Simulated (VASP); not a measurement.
# TlBiSe2: what moves the LDA gap besides the functional

How far does the LDA gap of TlBiSe2 depend on cutoff, mesh and cell? The starting structure is a computed structure from the Materials Project. Cell and atoms stay as given unless a step says otherwise.

Program: VASP 6.6.1. Level of theory: Kohn-Sham DFT with plane waves and PAW; LDA. Results are calculated unless marked as measured.

## (1) Set-up

Symmetry: R-3m, No. 166, trigonal system. The conventional cell has a = 4.282 Å, b = 4.282 Å, c = 22.755 Å, α = 90.00°, β = 90.00°, γ = 120.00°. Nearest to Bi lie 6 Se at 2.97 Å. Tl has 6 Se at 3.28 Å nearest. Se has 3 Bi at 2.97 Å and 3 Tl at 3.28 Å nearest. Farther neighbours and most contacts between anions are not listed.

## (2) Reference bands

INCAR

```
SYSTEM = TlBiSe2
PREC = Accurate
ENCUT = 350
EDIFF = 1E-06
NELM = 100
ISMEAR = 0
SIGMA = 0.03
LREAL = .FALSE.
ALGO = Normal
GGA = CA
NBANDS = 34
LORBIT = 11
LWAVE = .FALSE.
LCHARG = .FALSE.
KPAR = 4
```

POSCAR

```
TlBiSe2
1.0
    2.1411642013      1.2362017280      7.5849806900
   -2.1411642013      1.2362017280      7.5849806900
    0.0000000000     -2.4724034560      7.5849806900
Bi Tl Se
1 1 2
Direct
    0.0000000000      0.0000000000      0.0000000000
    0.5000000000      0.5000000000      0.5000000000
    0.2611963700      0.2611963700      0.2611963700
    0.7388036300      0.7388036300      0.7388036300
```

KPOINTS

```
Automatic mesh
0
Gamma
6 6 6
0 0 0
```

KPOINTS_OPT

```
Line mode
10
Line-mode
Reciprocal
  0.00000000   0.00000000   0.00000000 GAMMA
  0.50000000   0.00000000   0.00000000 L

  0.50000000   0.00000000   0.00000000 L
  0.50000000   0.18437503  -0.18437503 B1

  0.81562497   0.50000000   0.18437503 B
  0.50000000   0.50000000   0.50000000 Z

  0.50000000   0.50000000   0.50000000 Z
  0.00000000   0.00000000   0.00000000 GAMMA

  0.00000000   0.00000000   0.00000000 GAMMA
  0.34218752   0.00000000  -0.34218752 X

  0.65781248   0.34218752   0.00000000 Q
  0.50000000   0.50000000   0.00000000 F

  0.50000000   0.50000000   0.00000000 F
  0.65781248   0.65781248   0.18437503 P1

  0.65781248   0.65781248   0.18437503 P1
  0.50000000   0.50000000   0.50000000 Z

  0.50000000   0.00000000   0.00000000 L
  0.81562497   0.34218752   0.34218752 P
```

Potentials, in the order of the species: Bi_d, Tl_d and Se (LDA family, release 64).

Command:

```sh
mpirun -np 4 vasp_std
```

What it wrote:

```text
[banner, memory and clock lines left out]
running    4 mpi-ranks, on    1 nodes
 distrk:  each k-point on    1 cores,    4 groups
 distr:  one band on    1 cores,    1 groups

 POSCAR found type information on POSCAR BiTlSe
 POSCAR found :  3 types and       4 ions
 LDA part: xc-table for (Slater(with rela. corr.)+CA(PZ))
 , standard interpolation
 POSCAR, INCAR and KPOINTS ok, starting setup
 FFT: planning ... GRIDC
 FFT: planning ... GRID_SOFT
 FFT: planning ... GRID
 WAVECAR not read
 entering main loop
       N       E                     dE             d eps       ncg     rms          rms(c)
DAV:   1     0.259584782897E+03    0.25958E+03   -0.15091E+04  2208   0.848E+02
DAV:   2     0.508401787016E+01   -0.25450E+03   -0.24284E+03  2328   0.251E+02
DAV:   3    -0.173288935105E+02   -0.22413E+02   -0.22073E+02  2604   0.815E+01
DAV:   4    -0.179369325491E+02   -0.60804E+00   -0.60712E+00  2554   0.147E+01
DAV:   5    -0.179566207969E+02   -0.19688E-01   -0.19686E-01  3100   0.255E+00    0.448E+00
DAV:   6    -0.173455933502E+02    0.61103E+00   -0.12259E+00  2864   0.482E+00    0.267E+00
DAV:   7    -0.173405686148E+02    0.50247E-02   -0.25722E-01  2516   0.161E+00    0.144E+00
DAV:   8    -0.173360707584E+02    0.44979E-02   -0.21178E-02  2744   0.883E-01    0.177E-01
DAV:   9    -0.173350307859E+02    0.10400E-02   -0.50547E-03  2698   0.362E-01    0.663E-02
DAV:  10    -0.173350680819E+02   -0.37296E-04   -0.45415E-04  2572   0.889E-02    0.294E-02
DAV:  11    -0.173350758370E+02   -0.77551E-05   -0.37764E-05  2694   0.266E-02    0.156E-02
DAV:  12    -0.173350762763E+02   -0.43921E-06   -0.31564E-06  2630   0.808E-03
   1 F= -.17335076E+02 E0= -.17335065E+02  d E =-.234401E-04
 Start KPOINTS_OPT (optional k-point list driver)
k-point batch [1-32\90]
       N       E                     dE             ncg
DAV:   1     0.181362285727E+03   -0.21170E+05     2208
DAV:   2    -0.808142600168E+04   -0.82628E+04     2396
DAV:   3    -0.882782228965E+04   -0.74640E+03     2648
DAV:   4    -0.884806600718E+04   -0.20244E+02     2462
DAV:   5    -0.884871822736E+04   -0.65222E+00     3132
DAV:   6    -0.884873769284E+04   -0.19465E-01     2702
DAV:   7    -0.884873842029E+04   -0.72744E-03     3226
DAV:   8    -0.884873842788E+04   -0.75948E-05     2040
DAV:   9    -0.884873842853E+04   -0.65024E-06     1802
[...]
k-point batch [65-90\90]
       N       E                     dE             ncg
DAV:   1     0.566484707711E+04   -0.20710E+05     1784
DAV:   2    -0.915910190956E+03   -0.65808E+04     1922
DAV:   3    -0.149729606330E+04   -0.58139E+03     2154
DAV:   4    -0.151287164890E+04   -0.15576E+02     2100
DAV:   5    -0.151336818552E+04   -0.49654E+00     2558
DAV:   6    -0.151338186412E+04   -0.13679E-01     2278
DAV:   7    -0.151338226893E+04   -0.40481E-03     2664
DAV:   8    -0.151338227248E+04   -0.35440E-05     1634
DAV:   9    -0.151338227276E+04   -0.27974E-06     1592
```

Elapsed: 3.1 min, on 4 MPI ranks of Intel Xeon Platinum 8488C (Sapphire Rapids), shared host; peak memory 1.4 GiB.

Lines that name or quote the potential files are left out of all logs, and their timing lines are given in words.

OUTCAR, selected parts (step 2):

```text
ion  position               nearest neighbor table
   1  0.000  0.000  0.000-   4 2.97   4 2.97   3 2.97   3 2.97   4 2.97   3 2.97
   2  0.500  0.500  0.500-   3 3.28   3 3.28   4 3.28   4 3.28   3 3.28   4 3.28
   3  0.261  0.261  0.261-   1 2.97   1 2.97   1 2.97   2 3.28   2 3.28   2 3.28
   4  0.739  0.739  0.739-   1 2.97   1 2.97   1 2.97   2 3.28   2 3.28   2 3.28

  LATTYP: Found a trigonal (rhomboedric) cell.
 ALAT       =     7.9777635285
 COS(alpha) =     0.8559319676

 Subroutine GETGRP returns: Found 12 space group operations
 (whereof 12 operations were pure point group operations)

The static configuration has the point symmetry D_3d.

 Found     32 irreducible k-points:

   k-points           NKPTS =     32   k-points in BZ     NKDIM =     32   number of bands    NBANDS=     34

   dimension x,y,z NGX =    50 NGY =   50 NGZ =   50
   dimension x,y,z NGXF=   100 NGYF=  100 NGZF=  100

   ENCUT  =  350.0 eV  25.72 Ry    5.07 a.u.  12.17 12.17 12.17*2*pi/ulx,y,z

   NELECT =      40.0000    total number of electrons

 k-points in reciprocal lattice and weights: Automatic mesh
   0.00000000  0.00000000  0.00000000       0.005
   0.16666667 -0.00000000 -0.00000000       0.028
   0.33333333 -0.00000000 -0.00000000       0.028
   0.50000000  0.00000000 -0.00000000       0.014
   0.16666667  0.16666667 -0.00000000       0.028
   0.33333333  0.16666667 -0.00000000       0.056
   0.50000000  0.16666667 -0.00000000       0.056
  -0.33333333  0.16666667  0.00000000       0.056
  -0.16666667  0.16666667  0.00000000       0.028
[...]
-0.33333333  0.50000000  0.33333333       0.028
   0.50000000  0.50000000  0.50000000       0.005

 average (electrostatic) potential at core
       1-106.9444       2 -84.7568       3 -59.7432       4 -59.7432

 E-fermi :   4.2959

 k-point     1 :       0.0000    0.0000    0.0000
  band No.  band energies     occupation
    ...
     16       2.3281      2.00000
     17       2.3281      2.00000
     18       2.9786      2.00000
     19       2.9786      2.00000
     20       4.2545      1.94875
     21       4.3372      0.05125
     22       5.8510      0.00000
     23       5.8510      0.00000
     24       9.1848      0.00000
     25       9.7251      0.00000
    ...

 k-point     2 :       0.1667   -0.0000   -0.0000
  band No.  band energies     occupation
    ...
     16       1.9036      2.00000
     17       2.2172      2.00000
     18       2.9119      2.00000
     19       2.9934      2.00000
     20       3.4391      2.00000
     21       5.5491      0.00000
     22       6.3581      0.00000
     23       6.6261      0.00000
     24       8.2340      0.00000
     25       8.8229      0.00000
    ...

 k-point     3 :       0.3333   -0.0000   -0.0000
  band No.  band energies     occupation
    ...
     16       1.3285      2.00000
     17       1.9422      2.00000
     18       2.5288      2.00000
     19       2.6882      2.00000
     20       3.0372      2.00000
     21       5.9936      0.00000
     22       6.5375      0.00000
     23       7.0789      0.00000
     24       8.1843      0.00000
     25       8.7943      0.00000
    ...

  Total       -2.3656546     -2.3656546     -2.6483545      0.0000000      0.0000000      0.0000000
  in kB      -31.4642121    -31.4642121    -35.2242421      0.0000000      0.0000000      0.0000000
  external PRESSURE =     -32.7175554 kB  Pullay stress =       0.0000000 kB

  energy-cutoff  :      350.00
  volume of cell :      120.46
      direct lattice vectors                 reciprocal lattice vectors
     2.141164201  1.236201728  7.584980690     0.233517822  0.134821577  0.043946497
    -2.141164201  1.236201728  7.584980690    -0.233517822  0.134821577  0.043946497
     0.000000000 -2.472403456  7.584980690     0.000000000 -0.269643154  0.043946497

 POSITION                                       TOTAL-FORCE (eV/Angst)
 -----------------------------------------------------------------------------------
      0.00000      0.00000      0.00000         0.000000     -0.000000     -0.000000
      0.00000      0.00000     11.37747         0.000000     -0.000000     -0.000000
      0.00000      0.00000      5.94351         0.000000     -0.000000     -0.050902
      0.00000      0.00000     16.81143         0.000000      0.000000      0.050902
 -----------------------------------------------------------------------------------
    total drift:                               -0.000000     -0.000000     -0.000000

  FREE ENERGIE OF THE ION-ELECTRON SYSTEM (eV)
  ---------------------------------------------------
  free  energy   TOTEN  =       -17.3350762763 eV

  energy  without entropy=      -17.3350528362  energy(sigma->0) =      -17.33506456

 total charge
# of ion       s       p       d       tot
------------------------------------------
    1        1.626   1.043   9.957  12.626
    2        1.266   0.210   9.652  11.128
    3        1.480   2.289   0.018   3.786
    4        1.480   2.289   0.018   3.786
--------------------------------------------------
tot          5.852   5.830  19.644  31.326

[... 3 further parts left out ...]
```

Spin-orbit coupling is off here; with elements this heavy it can split and shift levels by tenths of an eV, and by up to about 1 eV where a band edge is a 6p state. At this level the cell is under a tension of 3.3 GPa, so at these settings it is away from equilibrium.

The reference gap is 0.083 eV.

## (3) Bands with cell and atoms relaxed by LDA

Against step 2 the input has another starting structure. The cell comes from a relaxation at this level, not shown (111.06 Å³).

INCAR is that of step 2.

POSCAR

```
TlBiSe2
1.0
    2.1049586952      1.2152984693      7.2357777771
   -2.1049586952      1.2152984693      7.2357777771
    0.0000000000     -2.4305969386      7.2357777771
Bi Tl Se
1 1 2
Direct
    0.0000000000      0.0000000000      0.0000000000
    0.5000000000      0.5000000000      0.5000000000
    0.2577118720      0.2577118720      0.2577118720
    0.7422881280      0.7422881280      0.7422881280
```

KPOINTS is that of step 2.

KPOINTS_OPT

```
Line mode
10
Line-mode
Reciprocal
  0.00000000   0.00000000   0.00000000 GAMMA
  0.50000000   0.00000000   0.00000000 L

  0.50000000   0.00000000   0.00000000 L
  0.50000000   0.18547300  -0.18547300 B1

  0.81452700   0.50000000   0.18547300 B
  0.50000000   0.50000000   0.50000000 Z

  0.50000000   0.50000000   0.50000000 Z
  0.00000000   0.00000000   0.00000000 GAMMA

  0.00000000   0.00000000   0.00000000 GAMMA
  0.34273650   0.00000000  -0.34273650 X

  0.65726350   0.34273650   0.00000000 Q
  0.50000000   0.50000000   0.00000000 F

  0.50000000   0.50000000   0.00000000 F
  0.65726350   0.65726350   0.18547300 P1

  0.65726350   0.65726350   0.18547300 P1
  0.50000000   0.50000000   0.50000000 Z

  0.50000000   0.00000000   0.00000000 L
  0.81452700   0.34273650   0.34273650 P
```

Command:

```sh
mpirun -np 4 vasp_std
```

What it wrote:

```text
[... set-up lines as in an earlier step ...]
 entering main loop
       N       E                     dE             d eps       ncg     rms          rms(c)
DAV:   1     0.270625150354E+03    0.27063E+03   -0.15073E+04  2184   0.868E+02
DAV:   2     0.562949823435E+01   -0.26500E+03   -0.25186E+03  2336   0.258E+02
DAV:   3    -0.173632600352E+02   -0.22993E+02   -0.22683E+02  2604   0.829E+01
DAV:   4    -0.179646391557E+02   -0.60138E+00   -0.60065E+00  2524   0.147E+01
[...]
DAV:  10    -0.174366913174E+02   -0.25833E-04   -0.28776E-04  2592   0.724E-02    0.301E-02
DAV:  11    -0.174366964514E+02   -0.51341E-05   -0.32476E-05  2694   0.223E-02    0.137E-02
DAV:  12    -0.174366963626E+02    0.88796E-07   -0.27603E-06  2470   0.711E-03
   1 F= -.17436696E+02 E0= -.17436696E+02  d E =-.114592E-06
 Start KPOINTS_OPT (optional k-point list driver)
k-point batch [1-32\90]
       N       E                     dE             ncg
DAV:   1     0.118050696770E+04   -0.20209E+05     2200
DAV:   2    -0.714660963224E+04   -0.83271E+04     2364
DAV:   3    -0.788562761189E+04   -0.73902E+03     2614
DAV:   4    -0.790549150090E+04   -0.19864E+02     2520
DAV:   5    -0.790611543446E+04   -0.62393E+00     3124
DAV:   6    -0.790613304572E+04   -0.17611E-01     2756
DAV:   7    -0.790613344913E+04   -0.40342E-03     3212
DAV:   8    -0.790613345242E+04   -0.32905E-05     1978
DAV:   9    -0.790613345269E+04   -0.26278E-06     1760
[...]
k-point batch [65-90\90]
       N       E                     dE             ncg
DAV:   1     0.691944295237E+04   -0.20071E+05     1792
DAV:   2     0.293087932484E+03   -0.66264E+04     1912
DAV:   3    -0.287773343484E+03   -0.58086E+03     2142
DAV:   4    -0.303152902364E+03   -0.15380E+02     2140
DAV:   5    -0.303641042286E+03   -0.48814E+00     2560
DAV:   6    -0.303655410405E+03   -0.14368E-01     2296
DAV:   7    -0.303655841096E+03   -0.43069E-03     2662
DAV:   8    -0.303655845706E+03   -0.46099E-05     1664
DAV:   9    -0.303655846011E+03   -0.30494E-06     1558
```

Wall time 2.6 min (4 MPI ranks); peak memory 1.2 GiB; 10 min of CPU time.

OUTCAR, selected parts (step 3):

```text
  Total       -0.2245501     -0.2245501     -0.2231771      0.0000000      0.0000000      0.0000000
  in kB       -3.2393727     -3.2393727     -3.2195656      0.0000000      0.0000000      0.0000000
  external PRESSURE =      -3.2327703 kB  Pullay stress =       0.0000000 kB

 POSITION                                       TOTAL-FORCE (eV/Angst)
 -----------------------------------------------------------------------------------
      0.00000      0.00000      0.00000        -0.000000      0.000000      0.000000
      0.00000      0.00000     10.85367         0.000000     -0.000000      0.000000
      0.00000      0.00000      5.59424        -0.000000      0.000000      0.001843
      0.00000      0.00000     16.11310        -0.000000      0.000000     -0.001843
 -----------------------------------------------------------------------------------
    total drift:                                0.000000      0.000000     -0.000000

  FREE ENERGIE OF THE ION-ELECTRON SYSTEM (eV)
  ---------------------------------------------------
  free  energy   TOTEN  =       -17.4366963626 eV

  energy  without entropy=      -17.4366962480  energy(sigma->0) =      -17.43669631

[... 1 part as in an earlier step ...]

[... 2 further parts left out ...]
[key lines of the parts left out:]
E-fermi :   5.2666
```

With cell and atoms relaxed by LDA the gap is 0.173 eV, +0.090 eV from the reference.

## (4) Bands with no band path

Against step 2 the input has no band path (also changed: NBANDS).

INCAR, as its differences from that of step 3:

```diff
@@ -10,3 +10,3 @@
 GGA = CA
-NBANDS = 34
+NBANDS = 26
 LORBIT = 11
```

POSCAR

```
TlBiSe2
1.0
    2.1411642013      1.2362017280      7.5849806900
   -2.1411642013      1.2362017280      7.5849806900
    0.0000000000     -2.4724034560      7.5849806900
Bi Tl Se
1 1 2
Direct
    0.0000000000      0.0000000000      0.0000000000
    0.5000000000      0.5000000000      0.5000000000
    0.2611963700      0.2611963700      0.2611963700
    0.7388036300      0.7388036300      0.7388036300
```

KPOINTS is that of step 3.

Command:

```sh
mpirun -np 4 vasp_std
```

What it wrote:

```text
[... set-up lines as in an earlier step ...]
 entering main loop
       N       E                     dE             d eps       ncg     rms          rms(c)
DAV:   1     0.269556819078E+03    0.26956E+03   -0.15758E+04  1664   0.112E+03
DAV:   2     0.283428081850E+01   -0.26672E+03   -0.26124E+03  1964   0.312E+02
DAV:   3    -0.174532175976E+02   -0.20287E+02   -0.20075E+02  2012   0.951E+01
DAV:   4    -0.179414577067E+02   -0.48824E+00   -0.48724E+00  1932   0.169E+01
[...]
DAV:  10    -0.173350687843E+02   -0.48246E-04   -0.44225E-04  1870   0.115E-01    0.353E-02
DAV:  11    -0.173350768069E+02   -0.80226E-05   -0.53033E-05  2100   0.357E-02    0.124E-02
DAV:  12    -0.173350761751E+02    0.63184E-06   -0.86307E-06  1972   0.140E-02
   1 F= -.17335076E+02 E0= -.17335064E+02  d E =-.233792E-04
```

Elapsed: 66 s, on 4 MPI ranks; peak memory 1.2 GiB.

From OUTCAR (step 4):

```text
  Total       -2.3674351     -2.3674351     -2.6499435      0.0000000      0.0000000      0.0000000
  in kB      -31.4878938    -31.4878938    -35.2453755      0.0000000      0.0000000      0.0000000
  external PRESSURE =     -32.7403877 kB  Pullay stress =       0.0000000 kB

 POSITION                                       TOTAL-FORCE (eV/Angst)
 -----------------------------------------------------------------------------------
      0.00000      0.00000      0.00000        -0.000000     -0.000000     -0.000000
      0.00000      0.00000     11.37747         0.000000     -0.000000      0.000000
      0.00000      0.00000      5.94351         0.000000     -0.000000     -0.050641
      0.00000      0.00000     16.81143         0.000000      0.000000      0.050641
 -----------------------------------------------------------------------------------
    total drift:                               -0.000000     -0.000000     -0.000000

  FREE ENERGIE OF THE ION-ELECTRON SYSTEM (eV)
  ---------------------------------------------------
  free  energy   TOTEN  =       -17.3350761751 eV

  energy  without entropy=      -17.3350527959  energy(sigma->0) =      -17.33506449

[... 1 part as in an earlier step ...]

[... 2 further parts left out ...]
[key lines of the parts left out:]
E-fermi :   4.2958
```

With no band path the gap is 0.083 eV, +0.000 eV from the reference, read on the mesh alone.

(Continued in part 2 of 2.)

[Lines on the potential files, build, host, timing and source positions are cut from VASP's logs without a mark.]

[Logs are printed without paths, hosts, clocks, repeated set-up lines and the standing remarks that a program may print on its own settings, such as how far it seeks lower states.]

[Hosts, paths, dates, database ids (printed as entryN), source tags and the programs' standing remarks are cut or masked in the printed files.]
